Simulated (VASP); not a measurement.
# Cu3Pt (Pm-3m) in VASP: further runs

Runs on Cu3Pt. Level: r2SCAN. Tasks: relaxation of the atoms.

All numbers are computed with VASP 6.6.1; they aren't measurements. Logs are shortened: lines on timing, memory, paths and dates and some standing lists are left out, and cuts for length are marked.

**1. The cell of the first run**

The structure is cubic, space group Pm-3m (No. 221). Conventional cell: a = 3.636 Å, b = 3.636 Å, c = 3.636 Å, α = 90.00°, β = 90.00°, γ = 90.00°. Cu (site symmetry 4/mmm) has 8 Cu at 2.57 Å and 4 Pt at 2.57 Å within 3.4 Å. Pt (site symmetry m-3m) has 12 Cu at 2.57 Å within 3.4 Å.

**2. Relaxation of the atoms, r2SCAN**

File POSCAR:

```
Cu3Pt
1.0
    3.6362370600      0.0000000000      0.0000000000
    0.0000000000      3.6362370600      0.0000000000
    0.0000000000      0.0000000000      3.6362370600
Cu Pt
3 1
Direct
    0.0000000000      0.5000000000      0.5000000000
    0.5000000000      0.0000000000      0.5000000000
    0.5000000000      0.5000000000      0.0000000000
    0.0000000000      0.0000000000      0.0000000000
```

File INCAR.step1:

```
  PREC = Accurate
  ENCUT = 520
  ISMEAR = -1
  SIGMA = 0.1
  LREAL = False
  LASPH = True
  NELM = 100
  GGA = PE
  ALGO = Normal
  EDIFF = 1E-4
  LWAVE = True
  LCHARG = False
```

File INCAR.step2:

```
  PREC = Accurate
  ENCUT = 520
  EDIFF = 1E-6
  ISMEAR = -1
  SIGMA = 0.1
  LREAL = False
  LASPH = True
  NELM = 100
  ALGO = Normal
  ISIF = 2
  LWAVE = False
  LCHARG = False
  METAGGA = R2SCAN
  LMIXTAU = True
  IBRION = 2
  NSW = 50
  EDIFFG = -0.01
  ISTART = 1
```

File KPOINTS:

```
regular mesh
0
Gamma
  9 9 9
```

Potentials or basis: VASP PAW PBE potentials, release 64 (Cu, Pt).

Command:

```
$ cat potpaw_PBE.64/Cu/POTCAR potpaw_PBE.64/Pt/POTCAR > POTCAR
$ cp INCAR.step1 INCAR
$ mpirun -np 1 vasp_std > vasp.out
$ cp INCAR.step2 INCAR
$ mpirun -np 1 vasp_std > vasp.out
```

OUTCAR:

```text
PREC = Accurate
   ENCUT = 520
   EDIFF = 1E-6
   ISMEAR = -1
   LREAL = False
   LASPH = True
   NELM = 100
   ISIF = 2
   METAGGA = R2SCAN
   IBRION = 2
   NSW = 50
   EDIFFG = -0.01
   ISTART = 1

 ion  position               nearest neighbor table
   1  0.000  0.500  0.500-   2 2.57   3 2.57   4 2.57   3 2.57   4 2.57   2 2.57   4 2.57   4 2.57
                             2 2.57   3 2.57   3 2.57   2 2.57
   2  0.500  0.000  0.500-   1 2.57   3 2.57   4 2.57   3 2.57   4 2.57   1 2.57   3 2.57   3 2.57
                             1 2.57   4 2.57   4 2.57   1 2.57
   3  0.500  0.500  0.000-   1 2.57   2 2.57   4 2.57   1 2.57   2 2.57   2 2.57   4 2.57   2 2.57
                             1 2.57   4 2.57   1 2.57   4 2.57
   4  0.000  0.000  0.000-   1 2.57   2 2.57   3 2.57   1 2.57   2 2.57   1 2.57   3 2.57   1 2.57
                             2 2.57   3 2.57   2 2.57   3 2.57

  LATTYP: Found a simple cubic cell.
 ALAT       =     3.6362370600

  Lattice vectors:

 A1 = (   3.6362370600,   0.0000000000,   0.0000000000)
 A2 = (   0.0000000000,   3.6362370600,   0.0000000000)
 A3 = (   0.0000000000,   0.0000000000,   3.6362370600)

Analysis of symmetry for initial positions (statically):
=====================================================================
 Subroutine PRICEL returns:
 Original cell was already a primitive cell.

 Routine SETGRP: Setting up the symmetry group for a
 simple cubic supercell.

 Subroutine GETGRP returns: Found 48 space group operations
 (whereof 48 operations were pure point group operations)
 out of a pool of 48 trial point group operations.

The static configuration has the point symmetry O_h .

Analysis of symmetry for dynamics (positions and initial velocities):
=====================================================================
 Subroutine PRICEL returns:
 Original cell was already a primitive cell.

 Routine SETGRP: Setting up the symmetry group for a
 simple cubic supercell.

 Subroutine GETGRP returns: Found 48 space group operations
 (whereof 48 operations were pure point group operations)
 out of a pool of 48 trial point group operations.

The dynamic configuration has the point symmetry O_h .

 Subroutine INISYM returns: Found 48 space group operations
 (whereof 48 operations are pure point group operations),
 and found     1 'primitive' translations

----------------------------------------------------------------------------------------

                                     Primitive cell

  volume of cell :      48.0791

  direct lattice vectors                    reciprocal lattice vectors
     3.636237060  0.000000000  0.000000000     0.275009573  0.000000000  0.000000000
     0.000000000  3.636237060  0.000000000     0.000000000  0.275009573  0.000000000
     0.000000000  0.000000000  3.636237060     0.000000000  0.000000000  0.275009573

  length of vectors
     3.636237060  3.636237060  3.636237060     0.275009573  0.275009573  0.275009573

  position of ions in fractional coordinates (direct lattice)
     0.000000000  0.500000000  0.500000000
     0.500000000  0.000000000  0.500000000
     0.500000000  0.500000000  0.000000000
     0.000000000  0.000000000  0.000000000

  ion indices of the primitive-cell ions
   primitive index   ion index
                 1           1
                 2           2
                 3           3
                 4           4

----------------------------------------------------------------------------------------

 KPOINTS: regular mesh

Automatic generation of k-mesh.
 Grid dimensions read from file:
 generate k-points for:    9    9    9

 Generating k-lattice:

  Cartesian coordinates                     Fractional coordinates (reciprocal lattice)
     0.030556619  0.000000000  0.000000000     0.111111111  0.000000000  0.000000000
     0.000000000  0.030556619  0.000000000     0.000000000  0.111111111  0.000000000
     0.000000000  0.000000000  0.030556619     0.000000000  0.000000000  0.111111111

  Length of vectors
     0.030556619  0.030556619  0.030556619

  Shift w.r.t. Gamma in fractional coordinates (k-lattice)
     0.000000000  0.000000000  0.000000000

 Subroutine IBZKPT returns following result:
 ===========================================

 Found     35 irreducible k-points:

 Following reciprocal coordinates:
            Coordinates               Weight
  0.000000  0.000000  0.000000      1.000000
  0.111111  0.000000  0.000000      6.000000
  0.222222  0.000000  0.000000      6.000000
  0.333333  0.000000  0.000000      6.000000
  0.444444  0.000000  0.000000      6.000000
  0.111111  0.111111  0.000000     12.000000
[... 16 lines left out ...]
  0.333333  0.333333  0.111111     24.000000
  0.444444  0.333333  0.111111     48.000000
 [... further k-points ...]
   k-points           NKPTS =     35   k-points in BZ     NKDIM =     35   number of bands    NBANDS=     25
   number of dos      NEDOS =    301   number of ions     NIONS =      4
   total plane-waves  NPLWV =  21952
   dimension x,y,z NGX =    28 NGY =   28 NGZ =   28
   dimension x,y,z NGXF=    56 NGYF=   56 NGZF=   56
   ions per type =               3   1
   NGX,Y,Z   is equivalent  to a cutoff of  12.80, 12.80, 12.80 a.u.
   NGXF,Y,Z  is equivalent  to a cutoff of  25.60, 25.60, 25.60 a.u.
 SYSTEM =  unknown system
   PREC   = accura    normal or accurate (medium, high low for compatibility)
   ISTART =      1    job   : 0-new  1-cont  2-samecut
   ICHARG =      0    charge: 1-file 2-atom 10-const
   ISPIN  =      1    spin polarized calculation?
   LNONCOLLINEAR =      F non collinear calculations
   LSORBIT =      F    spin-orbit coupling
   LASPH  =      T    aspherical Exc in radial PAW
   ENCUT  =  520.0 eV  38.22 Ry    6.18 a.u.   6.76  6.76  6.76*2*pi/ulx,y,z
   NELM   =    100;   NELMIN=  2; NELMDL=  0     # of ELM steps
   EDIFF  = 0.1E-05   stopping-criterion for ELM
   LREAL  =      F    real-space projection
   EDIFFG = -.1E-01   stopping-criterion for IOM
   NSW    =     50    number of steps for IOM
   IBRION =      2    ionic relax: 0-MD 1-quasi-New 2-CG
   NFREE  =      1    steps in history (QN), initial steepest desc. (CG)
   ISIF   =      2    stress and relaxation
   ISYM   =      2    0-nonsym 1-usesym 2-fastsym
   POTIM  = 0.5000    time-step for ionic-motion
   TEBEG  =    0.0;   TEEND  =   0.0 temperature during run
   PSTRESS=    0.0 pullay stress
   NELECT =      43.0000    total number of electrons
   NUPDOWN=      -1.0000    fix difference up-down
   EMIN   =  10.00;   EMAX   =-10.00  energy-range for DOS
   EFERMI =   0.00;   METHOD = LEGACY
   ISMEAR =    -1;   SIGMA  =   0.10  broadening in eV -4-tet -1-fermi 0-gaus
   EFERMI_NEDOS =   21; number of points for ismear=-14 and -15
   IALGO  =     38    algorithm
   IMIX   =      4    mixing-type and parameters
     AMIX     =   0.40;   BMIX     =  1.00
     AMIX_MAG =   1.60;   BMIX_MAG =  1.00
  volume/ion in A,a.u.               =      12.02        81.11
  Fermi-wavevector in a.u.,A,eV,Ry     =   1.577292  2.980650 33.849259  2.487850
  Thomas-Fermi vector in A             =   2.677996
   LORBIT       =      0    0 simple, 1 ext, 2 COOP (PROOUT), +10 PAW based schemes
   METAGGA = R2SCAN    functional components
   LHFCALC =     F    Hartree Fock is set to
   AEXX    =    0.0000 exact exchange contribution
   IVDW    =     0    specifies the selected vdW correction
   LEPSILON=     F    determine dielectric tensor
   LRPA    =     F    only Hartree local field effects (RPA)
 conjugate gradient relaxation of ions
 non-spin polarized calculation
  energy-cutoff  :      520.00
  volume of cell :       48.08
 maximum number of plane-waves:      1325
 NGX is ok and might be reduce to    28
   NGX = 13   NGY = 13   NGZ = 13

 number of electron      42.9999989 magnetization

 Free energy of the ion-electron system (eV)
  ---------------------------------------------------
  ext. energy  EPLUGINS =         0.00000000
  ---------------------------------------------------
  free energy    TOTEN  =       -84.58425130 eV

  energy without entropy =      -84.53037834  energy(sigma->0) =      -84.55731482

 E-fermi :   8.8674     XC(G=0): -14.3031

 val. band max:        8.8666996818   @ k =   0.4444   0.4444   0.1111
 cond. band min:       8.9072063704   @ k =   0.4444   0.4444   0.2222
 fundamental gap:      0.0405066886
 Fermi energy:         8.8673974534

 k-point     1 :       0.0000    0.0000    0.0000
  band No.  band energies     occupation
      1      -1.1350      2.00000
      2       2.7674      2.00000
      3       2.7674      2.00000
      4       3.7274      2.00000
      5       3.7274      2.00000
      6       3.7274      2.00000
[... 17 lines left out ...]
     24      10.8359      0.00000
     25      16.7046      0.00000

 k-point     2 :       0.1111    0.0000    0.0000
  band No.  band energies     occupation
      1      -0.9669      2.00000
      2       2.8461      2.00000
      3       2.8503      2.00000
      4       3.7771      2.00000
      5       3.7871      2.00000
      6       3.7871      2.00000
[... 17 lines left out ...]
     24      11.4468      0.00000
     25      17.0983      0.00000

 k-point     3 :       0.2222    0.0000    0.0000
  band No.  band energies     occupation
      1      -0.4762      2.00000
      2       3.0248      2.00000
      3       3.0612      2.00000
      4       3.9176      2.00000
      5       3.9648      2.00000
      6       3.9648      2.00000
[... 17 lines left out ...]
     24      12.6747      0.00000
     25      17.4682      0.00000

 k-point     4 :       0.3333    0.0000    0.0000
  band No.  band energies     occupation
      1       0.2862      2.00000
      2       3.0112      2.00000
      3       3.3428      2.00000
      4       4.1186      2.00000
      5       4.2508      2.00000
      6       4.2508      2.00000
[... 17 lines left out ...]
     24      14.1158      0.00000
     25      17.6890      0.00000

 k-point     5 :       0.4444    0.0000    0.0000
  band No.  band energies     occupation
      1       1.1549      2.00000
      2       2.5398      2.00000
      3       3.5578      2.00000
      4       4.2998      2.00000
      5       4.5802      2.00000
      6       4.5802      2.00000
[... 17 lines left out ...]
     24      15.6104      0.00000
     25      17.5565      0.00000

 k-point     6 :       0.1111    0.1111    0.0000
  band No.  band energies     occupation
      1      -0.8005      2.00000
      2       2.9224      2.00000
      3       2.9369      2.00000
      4       3.8118      2.00000
      5       3.8429      2.00000
      6       3.8585      2.00000
[... 17 lines left out ...]
     24      11.9425      0.00000
     25      17.5631      0.00000
[... 393 lines left out ...]
 k-point    21 :       0.3333    0.2222    0.1111
  band No.  band energies     occupation
      1       1.0116      2.00000
      2       3.3654      2.00000
      3       3.6782      2.00000
      4       4.2166      2.00000
      5       4.2952      2.00000
      6       4.5473      2.00000
[... 17 lines left out ...]
     24      13.9020      0.00000
     25      15.5170      0.00000

 k-point    22 :       0.4444    0.2222    0.1111
  band No.  band energies     occupation
      1       1.8500      2.00000
      2       2.8696      2.00000
      3       3.9583      2.00000
      4       4.1887      2.00000
      5       4.4313      2.00000
      6       4.8479      2.00000
[... 17 lines left out ...]
     24      13.7220      0.00000
     25      15.4425      0.00000

 k-point    23 :       0.3333    0.3333    0.1111
  band No.  band energies     occupation
      1       1.6515      2.00000
      2       3.4325      2.00000
      3       3.7969      2.00000
      4       4.3033      2.00000
      5       4.5815      2.00000
      6       4.5884      2.00000
[... 17 lines left out ...]
     24      13.3760      0.00000
     25      15.2778      0.00000

 k-point    24 :       0.4444    0.3333    0.1111
  band No.  band energies     occupation
      1       2.3945      2.00000
      2       3.0751      2.00000
      3       3.9033      2.00000
      4       4.2633      2.00000
      5       4.5862      2.00000
      6       4.9689      2.00000
[... 17 lines left out ...]
     24      12.1374      0.00000
     25      16.2439      0.00000

 [... further k-points ...]

------------------------ aborting loop because EDIFF is reached ----------------------------------------

  FORCE on cell =-STRESS in cart. coord.  units (eV):
  Direction    XX          YY          ZZ          XY          YZ          ZX
  --------------------------------------------------------------------------------------
  -------------------------------------------------------------------------------------
  Total        2.7544961      2.7544961      2.7544961     -0.0000000     -0.0000000      0.0000000
  in kB       91.7901720     91.7901720     91.7901720     -0.0000000     -0.0000000      0.0000000
  external PRESSURE =      91.7901720 kB  Pullay stress =       0.0000000 kB

 VOLUME and BASIS-vectors are now :
 -----------------------------------------------------------------------------
  energy-cutoff  :      520.00
  volume of cell :       48.08
      direct lattice vectors                 reciprocal lattice vectors
     3.636237060  0.000000000  0.000000000     0.275009573  0.000000000  0.000000000
     0.000000000  3.636237060  0.000000000     0.000000000  0.275009573  0.000000000
     0.000000000  0.000000000  3.636237060     0.000000000  0.000000000  0.275009573

 POSITION                                       TOTAL-FORCE (eV/Angst)
 -----------------------------------------------------------------------------------
      0.00000      1.81812      1.81812         0.000000      0.000000      0.000000
      1.81812      0.00000      1.81812         0.000000      0.000000      0.000000
      1.81812      1.81812      0.00000         0.000000      0.000000      0.000000
      0.00000      0.00000      0.00000         0.000000      0.000000      0.000000
 -----------------------------------------------------------------------------------
    total drift:                                0.000000      0.000000      0.000000

  FREE ENERGIE OF THE ION-ELECTRON SYSTEM (eV)
  ---------------------------------------------------
  free  energy   TOTEN  =       -84.5842512975 eV

  energy  without entropy=      -84.5303783406  energy(sigma->0) =      -84.55731482

 reached required accuracy - stopping structural energy minimisation
```

Wall time 4 min (1 thread of Intel Xeon 8259CL, shared host); peak memory 0.19 GiB.

What came out:

```
Free energy             : -84.5843 eV
Pressure after relaxing : 9.2 GPa
Band gap on the k mesh  : zero (an odd number of electrons rules out a gap without spin polarisation)
```

Final structure:
```cif
data_structure
_symmetry_space_group_name_H-M 'P 1'
_symmetry_Int_Tables_number 1
_cell_length_a 3.6362
_cell_length_b 3.6362
_cell_length_c 3.6362
_cell_angle_alpha 90.000
_cell_angle_beta 90.000
_cell_angle_gamma 90.000
_cell_volume 48.08
loop_
_atom_site_label
_atom_site_type_symbol
_atom_site_fract_x
_atom_site_fract_y
_atom_site_fract_z
_atom_site_occupancy
Cu1 Cu 0.00000 0.50000 0.50000 1
Cu2 Cu 0.50000 0.00000 0.50000 1
Cu3 Cu 0.50000 0.50000 0.00000 1
Pt1 Pt 0.00000 0.00000 0.00000 1
```

Levels at points of the mesh, in eV from the Fermi level:
```
           k point  band 17  band 18  band 19  band 20  band 21  band 22  band 23  band 24  band 25
(0.00, 0.00, 0.00)    -0.79    -0.79    -0.12    -0.12    -0.12     1.97     1.97     1.97     7.84
```

Caveat: the relaxation stopped at its first step, so nothing moved; the PAW data sets were made with another functional, which shifts forces and pressure a little; spin-orbit coupling is left out, which moves the levels of the heavy elements.

**3. Relaxation of the atoms, r2SCAN**

This run uses another cell than the first one, of 11.77 Å³/atom.

File POSCAR:

```
Cu3Pt
1.0
    3.6108080000      0.0000000000      0.0000000000
    0.0000000000      3.6108080000      0.0000000000
    0.0000000000      0.0000000000      3.6108080000
Cu Pt
3 1
Direct
    0.0000000000      0.5000000000      0.5000000000
    0.5000000000      0.0000000000      0.5000000000
    0.5000000000      0.5000000000      0.0000000000
    0.0000000000      0.0000000000      0.0000000000
```

File INCAR.step1:

```
  ALGO = Normal
  EDIFF = 1E-4
  ENCUT = 520
  GGA = PE
  ISMEAR = -1
  LASPH = True
  LCHARG = False
  LREAL = False
  LWAVE = True
  NELM = 80
  PREC = Accurate
  SIGMA = 0.1
```

File INCAR.step2:

```
  ALGO = Normal
  EDIFF = 1E-6
  EDIFFG = -0.01
  ENCUT = 520
  IBRION = 2
  ISIF = 2
  ISMEAR = -1
  ISTART = 1
  LASPH = True
  LCHARG = False
  LMIXTAU = True
  LREAL = False
  LWAVE = False
  METAGGA = R2SCAN
  NELM = 80
  NSW = 50
  PREC = Accurate
  SIGMA = 0.1
```

File KPOINTS:

```
k-points
0
Gamma
  9 9 9
```

Potentials or basis: VASP PAW PBE potentials, release 64 (Cu, Pt).

Command:

```
$ cat potpaw_PBE.64/Cu/POTCAR potpaw_PBE.64/Pt/POTCAR > POTCAR
$ cp INCAR.step1 INCAR
$ mpirun -np 1 vasp_std > vasp.out
$ cp INCAR.step2 INCAR
$ mpirun -np 1 vasp_std > vasp.out
```

Wall time 6.1 min (1 thread of Intel Xeon 8259CL, shared host); peak memory 0.19 GiB.

The run converged. Its results:

```yaml
Free_energy: -84.5101 eV
Pressure_after_relaxing: 14.3 GPa
Band_gap_on_the_k_mesh: zero (an odd number of electrons rules out a gap without spin polarisation)
```

Final structure:
```
CELL_PARAMETERS angstrom
3.61081 0.00000 0.00000
0.00000 3.61081 0.00000
0.00000 0.00000 3.61081
ATOMIC_POSITIONS crystal
Cu 0.00000 0.50000 0.50000
Cu 0.50000 0.00000 0.50000
Cu 0.50000 0.50000 0.00000
Pt 0.00000 0.00000 0.00000
```

Levels at points of the mesh, in eV from the Fermi level:
```
           k point  band 19  band 20  band 21  band 22  band 23  band 24
(0.00, 0.00, 0.00)    -0.11    -0.11    -0.11     1.95     1.95     1.95
```

Caveat: the relaxation stopped at its first step, so nothing moved; the PAW data sets were made with another functional, which shifts forces and pressure a little; spin-orbit coupling is left out, which moves the levels of the heavy elements.

The gap in the log of VASP goes by the Fermi energy; the results here count the filled bands.